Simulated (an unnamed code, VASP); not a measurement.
# AlP5O14 (glassy 83P2O5-17Al2O3 (mol %)): VASP beside the unnamed code

Aim: how closely do two programs agree when they are given the same cell, functional and k mesh? Of the first pair: The structure shown is the start of the unnamed-code relaxation below; VASP solves that cell, so the two are compared at the walk's first step.

Program: the unnamed code. Level of theory: plane waves, with VASP 6.6.1 beside it; PBE. Results are calculated unless marked as measured.

### 1. Starting point

The cell holds 80 atoms: 20 P, 4 Al and 56 O. Its edges and angles: a = 10.603 Å, b = 10.163 Å, c = 10.543 Å, α = 89.5°, β = 86.5°, γ = 90.7°. As first built, before any earlier steps moved the atoms or strained the cell (in the runner's words): 80 atoms (20 P, 4 Al, 56 O) placed at random at 2.43 g/cm^3, melted at 4000 K for 10 ps at fixed volume with the Morse and Coulomb pair potential with partial charges (Pedone, Malavasi, Menziani, Cormack and Segre, J. Phys. Chem. B 110, 11780 (2006)). Quenched from 4000 K to 300 K at 6 K/ps and fixed volume, held 10 ps at zero pressure.

### 2. The unnamed code: relaxation, PBE

The unnamed code runs on its default PAW (the set named soft_2) files.

The two programs are compared at the cell with which this relaxation starts, whose forces are those of its first step.

File input.yaml:

```yaml
crystal:
  lattice:
    - [10.59777, -0.06259, 0.32072]
    - [-0.06259, 10.16248, 0.05064]
    - [0.32072, 0.05064, 10.53835]
  atoms:
    - { symbol: P, position: [0.41991, 0.93954, 0.88355] }
    - { symbol: P, position: [0.16039, 0.86691, 0.02009] }
    - { symbol: P, position: [0.04467, 0.0194, 0.6854] }
    - { symbol: P, position: [0.73237, 0.69143, 0.21906] }
    - { symbol: P, position: [0.19698, 0.2332, 0.54212] }
    - { symbol: P, position: [0.60065, 0.17575, 0.26035] }
    - { symbol: P, position: [0.32702, 0.12997, 0.28679] }
    - { symbol: P, position: [0.63829, 0.81155, 0.47809] }
    - { symbol: P, position: [0.44261, 0.70301, 0.69449] }
    - { symbol: P, position: [0.97321, 0.05817, 0.14636] }
    - { symbol: P, position: [0.92693, 0.77508, 0.55417] }
    - { symbol: P, position: [0.24106, 0.68774, 0.22727] }
    - { symbol: P, position: [0.36335, 0.86763, 0.4095] }
    - { symbol: P, position: [0.94763, 0.36029, 0.10317] }
    - { symbol: P, position: [0.94378, 0.56652, 0.76939] }
    - { symbol: P, position: [0.14876, 0.41815, 0.88671] }
    - { symbol: P, position: [0.80364, 0.41562, 0.57031] }
    - { symbol: P, position: [0.43503, 0.19513, 0.70268] }
    - { symbol: P, position: [0.78487, 0.03064, 0.81658] }
    - { symbol: P, position: [0.66302, 0.42951, 0.09183] }
    - { symbol: Al, position: [0.4469, 0.46658, 0.87432] }
    - { symbol: Al, position: [0.69737, 0.96103, 0.03844] }
    - { symbol: Al, position: [0.6982, 0.12622, 0.53716] }
    - { symbol: Al, position: [0.97091, 0.5717, 0.33032] }
    - { symbol: O, position: [0.2713, 0.75074, 0.36694] }
    - { symbol: O, position: [0.98708, 0.73322, 0.42524] }
    - { symbol: O, position: [0.93432, 0.07709, 0.77984] }
    - { symbol: O, position: [0.12273, 0.75961, 0.93526] }
    - { symbol: O, position: [0.13294, 0.58675, 0.26187] }
    - { symbol: O, position: [0.35623, 0.64538, 0.14939] }
    - { symbol: O, position: [0.23674, 0.15692, 0.41105] }
    - { symbol: O, position: [0.35143, 0.9727, 0.28757] }
    - { symbol: O, position: [0.88695, 0.48704, 0.46084] }
    - { symbol: O, position: [0.96394, 0.20989, 0.07468] }
    - { symbol: O, position: [0.02191, 0.06769, 0.27593] }
    - { symbol: O, position: [0.56508, 0.7669, 0.61126] }
    - { symbol: O, position: [0.34166, 0.64638, 0.61849] }
    - { symbol: O, position: [0.89735, 0.4406, 0.69409] }
    - { symbol: O, position: [0.07436, 0.14637, 0.59059] }
    - { symbol: O, position: [0.09059, 0.52822, 0.79398] }
    - { symbol: O, position: [0.87409, 0.65892, 0.21009] }
    - { symbol: O, position: [0.78427, 0.89322, 0.8845] }
    - { symbol: O, position: [0.53565, 0.92162, 0.95864] }
    - { symbol: O, position: [0.46203, 0.18929, 0.33354] }
    - { symbol: O, position: [0.81071, 0.26071, 0.5623] }
    - { symbol: O, position: [0.72362, 0.03431, 0.68696] }
    - { symbol: O, position: [0.69662, 0.70431, 0.37096] }
    - { symbol: O, position: [0.45351, 0.32364, 0.77525] }
    - { symbol: O, position: [0.29752, 0.94211, 0.97941] }
    - { symbol: O, position: [0.97887, 0.68728, 0.66679] }
    - { symbol: O, position: [0.04995, 0.44097, 0.01757] }
    - { symbol: O, position: [0.86164, 0.60572, 0.88183] }
    - { symbol: O, position: [0.69624, 0.19066, 0.36205] }
    - { symbol: O, position: [0.7268, 0.12237, 0.92274] }
    - { symbol: O, position: [0.78006, 0.77398, 0.56736] }
    - { symbol: O, position: [0.42307, 0.08207, 0.81304] }
    - { symbol: O, position: [0.60211, 0.06263, 0.16658] }
    - { symbol: O, position: [0.60373, 0.31393, 0.17765] }
    - { symbol: O, position: [0.94794, 0.40286, 0.24022] }
    - { symbol: O, position: [0.07368, 0.99621, 0.03644] }
    - { symbol: O, position: [0.50036, 0.61673, 0.79971] }
    - { symbol: O, position: [0.32914, 0.93059, 0.53376] }
    - { symbol: O, position: [0.28949, 0.18424, 0.16323] }
    - { symbol: O, position: [0.15302, 0.96223, 0.74793] }
    - { symbol: O, position: [0.84431, 0.99421, 0.12723] }
    - { symbol: O, position: [0.6577, 0.55068, 0.18722] }
    - { symbol: O, position: [0.97466, 0.92406, 0.58343] }
    - { symbol: O, position: [0.50238, 0.80946, 0.38944] }
    - { symbol: O, position: [0.57919, 0.44809, 0.98051] }
    - { symbol: O, position: [0.53549, 0.16877, 0.59659] }
    - { symbol: O, position: [0.67351, 0.47136, 0.59655] }
    - { symbol: O, position: [0.14106, 0.27913, 0.84264] }
    - { symbol: O, position: [0.1744, 0.82172, 0.16665] }
    - { symbol: O, position: [0.17662, 0.37647, 0.52625] }
    - { symbol: O, position: [0.27982, 0.47519, 0.92336] }
    - { symbol: O, position: [0.80581, 0.39338, 0.04716] }
    - { symbol: O, position: [0.67282, 0.95893, 0.45801] }
    - { symbol: O, position: [0.39625, 0.8364, 0.77616] }
    - { symbol: O, position: [0.68025, 0.79707, 0.13508] }
    - { symbol: O, position: [0.30133, 0.19021, 0.64085] }
kpoints:
  mp_grid: { grid: [1, 1, 1] }
hamiltonian:
  xc: pbe
scf:
  occupations: { method: fixed }
output:
  forces: true
  eigenvalues: true
  stress: true
relax:
  f_tol: 0.05
  max_steps: 70
```

Run with:

```console
$ dft run input.yaml --threads 4 --pin off --max-ram 8192MiB --backend cpu --events-out ev --progress --plain --runs-dir out
```

Numbers of over 12 decimals in the logs are rounded to 6 here.

The log of the run:

```text
Warning: output.stress: scf.convergence.dr2_threshold = 1e-7 eV (the SCF's general default) is looser than the 8e-9 eV advised for a printed stress (1e-10 eV for each atom of the cell: 80). What an SCF threshold leaves in a stress goes as its square root, and in the free energy as the threshold itself, and one threshold admits the most on a small cell: [figures from the program's tests cut] Every solve of this run an [...]
Engine: dft, x86_64-unknown-linux-gnu
Pseudopotentials: kind: paw
Pseudopotential: P, paw, valence charge 5, recommended cutoff 420 eV (normal), P.paw
Pseudopotential: Al, paw, valence charge 3, recommended cutoff 420 eV (normal), Al.paw
Pseudopotential: O, paw, valence charge 6, recommended cutoff 420 eV (normal), O.paw
Functional definition: PBE
  parameter kappa = 0.804
  parameter beta = 0.066725
  exchange = pbe_x(kappa = kappa, mu = beta*pi^2/3)
  correlation = pbe_c(beta = beta)
Crystal: 80 atoms, lattice volume = 1133.861 Å³
Basis set: ecut = 420 eV, 22181 PW (Γ), exchange–correlation on 144×144×144 points (8 copies of the dense FFT grid, shifted against one another)
Bands: 304, of which v1, the nominal top of the filled ones, is band 224 counted from 1 (223 counted from 0)
Symmetry: 1 space group operations
Space group: P1 (ITA 1), of the structure as read, at distance tolerance 1.0e-4 Å
k-points: 1
Non-local potential: P, projectors of the file, l = 0: 2, l = 1: 2, l = 2: 2
Non-local potential: Al, projectors of the file, l = 0: 2, l = 1: 2, l = 2: 1
Non-local potential: O, projectors of the file, l = 0: 2, l = 1: 2, l = 2: 1
PAW form: soft (Blöchl's): semilocal exchange-correlation on the pseudo side does not see the compensation charge
PAW one-centre angular grid: P, 110 points (default); XC on 64 Gauss nodes
PAW one-centre angular grid: Al, 110 points (default); XC on 64 Gauss nodes
PAW one-centre angular grid: O, 110 points (default); XC on 64 Gauss nodes
Initial density: superposition of atomic densities (neutral atoms: chi_scale 0, normalization atom), corrected by the library's trained network
Initial wavefunctions: pseudopotential atomic-orbital guess
Functional: x = pbe(κ = 0.804, μ = 0.219515), c = pbe(β = 0.066725)
SCF iter   1: F=—  HF=-49067.802341 eV  |F-HF|=—  |Δ(HF+E_count)|=         —  Δρ=3.26e-3  dr2=1.20e-1  ethr=1.77e-3  ⟨swp⟩=6.0  Hψ=1231  notcnv=0  defer=78
preconditioner: auto → Resta (q_TF=auto, 2.337 Å⁻¹)  ε∞=3.1  [insulator: Δε(μ)=3.214 eV  Ē_g=15.945 eV  n_scr=250 (ndim 8)  ℏωp=23.3 eV  f_vac=0.202  ε∞_Penn≈3.1]
SCF iter   2: F=—  HF=-49067.795380 eV  |F-HF|=—  |Δ(HF+E_count)|=   6.96e-3  Δρ=1.67e-3  dr2=2.43e-2  ethr=2.69e-5  ⟨swp⟩=3.0  Hψ=538  notcnv=0  defer=78
SCF iter   3: F=—  HF=-49067.800478 eV  |F-HF|=—  |Δ(HF+E_count)|=   5.10e-3  Δρ=7.36e-4  dr2=7.71e-3  ethr=5.42e-6  ⟨swp⟩=3.0  Hψ=418  notcnv=0  defer=78
SCF iter   4: F=—  HF=-49067.801461 eV  |F-HF|=—  |Δ(HF+E_count)|=   9.83e-4  Δρ=2.75e-4  dr2=9.69e-4  ethr=1.72e-6  ⟨swp⟩=3.0  Hψ=418  notcnv=0  defer=78
SCF iter   5: F=—  HF=-49067.801373 eV  |F-HF|=—  |Δ(HF+E_count)|=   8.81e-5  Δρ=1.51e-4  dr2=2.59e-4  ethr=2.16e-7  ⟨swp⟩=3.0  Hψ=494  notcnv=0  defer=78
SCF iter   6: F=-49067.801317 eV  HF=-49067.801324 eV  |F-HF|=6.67e-6  |Δ(HF+E_count)|=   4.89e-5  Δρ=4.54e-5  dr2=2.21e-5  ethr=1.40e-8  ⟨swp⟩=20.0  Hψ=2325  notcnv=0
SCF 1 converged in 6 iterations: F = -49067.801317 eV  dr2 = 2.21e-5
  greatest PAW one-centre occupation: 0.880 electrons in one spin orbital (limit 2), on the O atom at site 27 (counted from 0), in its partial waves of l = 0
relax step   1: F+E_penalty+E_count = -49067.80131721 eV  Δ(F+E_penalty+E_count) = +0.000e0 eV  max|allowed force component| = 1.736e0 eV/Å  Δτ_max = 0.0000 Å  (6 SCF iters, dr2 threshold 6.25e-5 eV, accepted)
Initial density: handed on by an earlier stage of this run
Initial wavefunctions: those handed on with the density
iter 1 solved again at ethr=1.04e-4 eV; its pass at ethr=3.10e-3 eV (dr2=4.66e-1 eV) is discarded
[...]
--- Relaxed structure (13 steps of the walk, 10 accepted, 0 SCFs on fresh bases) ---
  F+E_penalty+E_count = -49069.14967473 eV   max|allowed force component| = 1.608e-2 eV/Å
  atoms:
    - { symbol: P, position: [0.424616, 0.937281, 0.889171] }
    - { symbol: P, position: [0.160691, 0.880447, 0.026709] }
    - { symbol: P, position: [0.044897, 0.00547296, 0.681934] }
    - { symbol: P, position: [0.728898, 0.701736, 0.219961] }
    - { symbol: P, position: [0.204688, 0.216057, 0.547970] }
    - { symbol: P, position: [0.605860, 0.184843, 0.260449] }
    - { symbol: P, position: [0.336435, 0.119668, 0.294455] }
    - { symbol: P, position: [0.632044, 0.805042, 0.483814] }
    - { symbol: P, position: [0.447784, 0.696218, 0.703489] }
    - { symbol: P, position: [0.972484, 0.071492, 0.138224] }
    - { symbol: P, position: [0.921615, 0.772069, 0.550836] }
    - { symbol: P, position: [0.235034, 0.701435, 0.228041] }
    - { symbol: P, position: [0.365745, 0.860037, 0.417777] }
    - { symbol: P, position: [0.943301, 0.369764, 0.093769] }
    - { symbol: P, position: [0.943026, 0.560756, 0.756415] }
    - { symbol: P, position: [0.143266, 0.422370, 0.878884] }
    - { symbol: P, position: [0.808946, 0.413069, 0.560660] }
    - { symbol: P, position: [0.435470, 0.189095, 0.709581] }
    - { symbol: P, position: [0.786542, 0.027844, 0.810335] }
    - { symbol: P, position: [0.659913, 0.436946, 0.097503] }
    - { symbol: Al, position: [0.440918, 0.458628, 0.879275] }
    - { symbol: Al, position: [0.700820, 0.971051, 0.033428] }
    - { symbol: Al, position: [0.693470, 0.124818, 0.539444] }
    - { symbol: Al, position: [0.965296, 0.575090, 0.323802] }
    - { symbol: O, position: [0.267023, 0.757032, 0.367916] }
    - { symbol: O, position: [0.976850, 0.728952, 0.423653] }
    - { symbol: O, position: [0.936495, 0.063568, 0.774122] }
    - { symbol: O, position: [0.111313, 0.773325, 0.952598] }
    - { symbol: O, position: [0.123869, 0.607127, 0.257096] }
    - { symbol: O, position: [0.346319, 0.655625, 0.151514] }
    - { symbol: O, position: [0.251872, 0.141486, 0.420664] }
    - { symbol: O, position: [0.375193, 0.968664, 0.300568] }
    - { symbol: O, position: [0.889111, 0.477131, 0.447791] }
    - { symbol: O, position: [0.957957, 0.221105, 0.067635] }
    - { symbol: O, position: [0.00857197, 0.084956, 0.269393] }
    - { symbol: O, position: [0.569465, 0.750265, 0.617533] }
    - { symbol: O, position: [0.342241, 0.648426, 0.633066] }
    - { symbol: O, position: [0.909988, 0.437007, 0.676289] }
    - { symbol: O, position: [0.082420, 0.130675, 0.590670] }
    - { symbol: O, position: [0.088278, 0.533046, 0.788298] }
    - { symbol: O, position: [0.865849, 0.661472, 0.210536] }
    - { symbol: O, position: [0.776189, 0.894446, 0.880187] }
    - { symbol: O, position: [0.534366, 0.928678, 0.970356] }
    - { symbol: O, position: [0.466168, 0.195274, 0.325431] }
    - { symbol: O, position: [0.805862, 0.260382, 0.557159] }
    - { symbol: O, position: [0.729070, 0.034247, 0.681674] }
    - { symbol: O, position: [0.695248, 0.708264, 0.370345] }
    - { symbol: O, position: [0.446716, 0.314725, 0.784452] }
[...]
- { symbol: O, position: [0.181100, 0.841357, 0.171418] }
    - { symbol: O, position: [0.185996, 0.356534, 0.530487] }
    - { symbol: O, position: [0.273389, 0.474435, 0.917175] }
    - { symbol: O, position: [0.799619, 0.403614, 0.046347] }
    - { symbol: O, position: [0.651816, 0.952628, 0.469067] }
    - { symbol: O, position: [0.412907, 0.830175, 0.786665] }
    - { symbol: O, position: [0.684597, 0.815833, 0.145379] }
    - { symbol: O, position: [0.303177, 0.175252, 0.650846] }
```

The job ended after 2 min (4 threads of Intel Xeon Platinum 8259CL at 2.50GHz (Skylake/Cascade Lake), shared host; peak memory 1.4 GiB).

Reading the cycles: dr2 is the Hartree energy of the density residual (eV), the measure of convergence; HF is the Harris–Foulkes estimate of the energy, which meets the free energy F at convergence.

### 3. VASP: single point, PBE, start cell, pair 1

The same cell, functional and mesh now go to VASP, with its own data sets.

Lines of VASP's logs that name or quote its potential files are left out.

File INCAR:

```
SYSTEM = AlP5O14
PREC = Accurate
ENCUT = 520
EDIFF = 1E-06
NELM = 120
ISMEAR = 0
SIGMA = 0.01
LREAL = Auto
ALGO = Normal
GGA = PE
NBANDS = 280
LORBIT = 11
LWAVE = .FALSE.
LCHARG = .FALSE.
ISIF = 2
LASPH = .TRUE.
GGA_COMPAT = .FALSE.
EFERMI = MIDGAP
NCORE = 2
```

File POSCAR:

```
AlP5O14
1.0
   10.5977700000     -0.0625900000      0.3207200000
   -0.0625900000     10.1624800000      0.0506400000
    0.3207200000      0.0506400000     10.5383500000
P Al O
20 4 56
Direct
    0.4199122930      0.9395383208      0.8835488961
    0.1603936597      0.8669066483      0.0200940748
    0.0446690945      0.0194034481      0.6854005738
    0.7323730049      0.6914302592      0.2190569967
    0.1969780640      0.2331985957      0.5421167468
    0.6006452681      0.1757455123      0.2603501779
    0.3270173224      0.1299726797      0.2867941554
    0.6382910212      0.8115479790      0.4780910213
    0.4426087386      0.7030108855      0.6944869030
    0.9732140807      0.0581650978      0.1463630739
    0.9269287897      0.7750817881      0.5541726415
    0.2410559494      0.6877434139      0.2272709873
    0.3633472940      0.8676331902      0.4094977213
    0.9476297833      0.3602946988      0.1031689830
    0.9437833496      0.5665161843      0.7693919280
    0.1487565334      0.4181467408      0.8867057797
    0.8036411707      0.4156189714      0.5703083746
    0.4350301684      0.1951339423      0.7026807367
    0.7848654540      0.0306394718      0.8165819477
    0.6630198624      0.4295062120      0.0918270958
    0.4469046544      0.4665786730      0.8743153525
    0.6973658329      0.9610254210      0.0384381334
    0.6981961310      0.1262190233      0.5371602581
    0.9709062553      0.5716952419      0.3303230865
    0.2713026495      0.7507418323      0.3669426663
    0.9870765613      0.7332213327      0.4252368233
    0.9343205329      0.0770862975      0.7798413479
    0.1227322545      0.7596098957      0.9352574802
    0.1329372777      0.5867524044      0.2618674854
    0.3562334799      0.6453770476      0.1493940612
    0.2367374015      0.1569205192      0.4110536398
    0.3514278181      0.9726989111      0.2875718303
    0.8869492438      0.4870442362      0.4608381500
    0.9639372761      0.2098947281      0.0746812326
    0.0219140952      0.0676900247      0.2759297128
    0.5650772010      0.7669008120      0.6112562766
    0.3416562385      0.6463839339      0.6184925656
    0.8973461337      0.4406026919      0.6940926262
    0.0743597191      0.1463665090      0.5905895468
    0.0905867475      0.5282237088      0.7939760750
    0.8740859626      0.6589208652      0.2100893781
    0.7842716578      0.8932166803      0.8844967098
    0.5356533411      0.9216235851      0.9586352932
    0.4620288432      0.1892872662      0.3335372807
    0.8107061983      0.2607107079      0.5622975056
    0.7236170513      0.0343128581      0.6869561114
    0.6966190158      0.7043079969      0.3709607474
    0.4535122550      0.3236440958      0.7752504152
    0.2975201802      0.9421149602      0.9794104984
    0.9788724045      0.6872831678      0.6667886361
    0.0499506482      0.4409688100      0.0175690851
    0.8616425709      0.6057157416      0.8818344949
    0.6962422661      0.1906565538      0.3620534839
    0.7267959555      0.1223680021      0.9227445744
    0.7800584778      0.7739835958      0.5673587531
    0.4230682207      0.0820673397      0.8130359753
    0.6021071436      0.0626274365      0.1665840234
    0.6037281183      0.3139283884      0.1776535211
    0.9479421760      0.4028610327      0.2402155084
    0.0736820733      0.9962102188      0.0364402966
    0.5003617908      0.6167313963      0.7997070403
    0.3291408520      0.9305869724      0.5337565199
    0.2894928910      0.1842417557      0.1632346466
    0.1530178637      0.9622259506      0.7479346376
    0.8443118735      0.9942064034      0.1272272874
    0.6576970740      0.5506809855      0.1872187685
    0.9746596360      0.9240617389      0.5834321953
    0.5023756827      0.8094601218      0.3894430352
    0.5791857060      0.4480892688      0.9805095029
    0.5354922557      0.1687683487      0.5965934415
    0.6735074975      0.4713559765      0.5965472022
    0.1410598280      0.2791304582      0.8426389450
    0.1744029256      0.8217164060      0.1666535819
    0.1766206573      0.3764736038      0.5262483785
    0.2798232455      0.4751945573      0.9233600361
    0.8058108629      0.3933830872      0.0471553346
    0.6728233464      0.9589311342      0.4580083053
    0.3962456034      0.8363997959      0.7761614318
    0.6802529734      0.7970727977      0.1350842874
    0.3013342590      0.1902102401      0.6408521097
```

File KPOINTS:

```
Automatic mesh
0
Gamma
1 1 1
0 0 0
```

Potentials, in the order of the species: P, Al and O (PBE family, release 64).

Run with:

```console
$ mpirun -np 8 vasp_gam
```

The log of the run:

```text
[banner, memory and clock lines left out]
running    8 mpi-ranks, on    1 nodes
[...]
LDA part: xc-table for (Slater+PW92), standard interpolation
 POSCAR, INCAR and KPOINTS ok, starting setup
[...]
entering main loop
       N       E                     dE             d eps       ncg     rms          rms(c)
DAV:   1     0.432806621802E+04    0.43281E+04   -0.26768E+05   568   0.157E+03
DAV:   2    -0.270469415302E+03   -0.45985E+04   -0.44521E+04   688   0.384E+02
DAV:   3    -0.639783867314E+03   -0.36931E+03   -0.36637E+03   664   0.117E+02
DAV:   4    -0.648275822047E+03   -0.84920E+01   -0.84434E+01   696   0.188E+01
[...]
DAV:  17    -0.568182892304E+03   -0.23963E-05   -0.10282E-04   680   0.259E-02    0.127E-02
DAV:  18    -0.568182891082E+03    0.12223E-05   -0.10897E-05   664   0.924E-03    0.596E-03
DAV:  19    -0.568182890596E+03    0.48518E-06   -0.12663E-06   440   0.455E-03
   1 F= -.56818289E+03 E0= -.56818289E+03  d E =0.000000E+00
```

Parts of OUTCAR (step 3):

```text
  FREE ENERGIE OF THE ION-ELECTRON SYSTEM (eV)
  ---------------------------------------------------
  free  energy   TOTEN  =      -568.1828905964 eV

  energy  without entropy=     -568.1828905964  energy(sigma->0) =     -568.18289060

[... 1 further part left out ...]
```

The run ends at a pressure of -9.02 GPa, with forces up to 1.7 eV/Å.

### 4. Differences

Known differences besides the potentials themselves: fixed occupations in the unnamed code, narrow Gaussian smearing in VASP; the cutoff is 420 eV in the unnamed code and 520 eV in VASP (PREC = Accurate, projectors in real space). Total energies have different zeros and are not compared.

Forces on 10 of the 80 atoms, those with the largest forces and the largest differences (eV/Å; atoms numbered as in POSCAR):

```
atom         unnamed x, y, z            VASP x, y, z
  P5   -0.023, 0.521, -0.090   -0.016, 0.399, -0.073
  P9  -0.362, -0.470, -0.224  -0.277, -0.390, -0.168
 P16   0.111, -0.691, -0.313   0.126, -0.567, -0.268
 O28     0.483, 1.293, 1.028     0.476, 1.268, 1.012
 O37     1.249, 0.704, 0.979     1.220, 0.694, 0.954
 O52   0.986, -0.464, -1.321   0.973, -0.463, -1.300
 O63    0.503, -0.668, 1.540    0.494, -0.657, 1.515
 O64   -1.358, 0.690, -0.796   -1.344, 0.683, -0.785
 O72     0.113, 1.617, 0.521     0.107, 1.585, 0.504
 O74    0.253, -1.736, 0.210    0.243, -1.706, 0.205
```

The forces differ by 40 meV/Å r.m.s., which is 7.5 % of the r.m.s. force of 0.533 eV/Å (both taken over all components).

### 5. The unnamed code: relaxation, PBE

This run makes the geometry at which the two programs are then compared.

The structure compared here is the end of the unnamed-code relaxation.

This is the run of step 2 again, met here at its other cell.

[end of part 1 of 2]

[Lines on the potential files, build, host, timing and source positions are cut from VASP's logs without a mark.]

[Logs are printed without paths, hosts, clocks, repeated set-up lines and the standing remarks that a program may print on its own settings, such as how far it seeks lower states.]

[Hosts, paths, dates, database ids (printed as entryN), source tags and the programs' standing remarks are cut or masked in the printed files.]

[VASP runs that did not converge can be left out without a line of their own.]
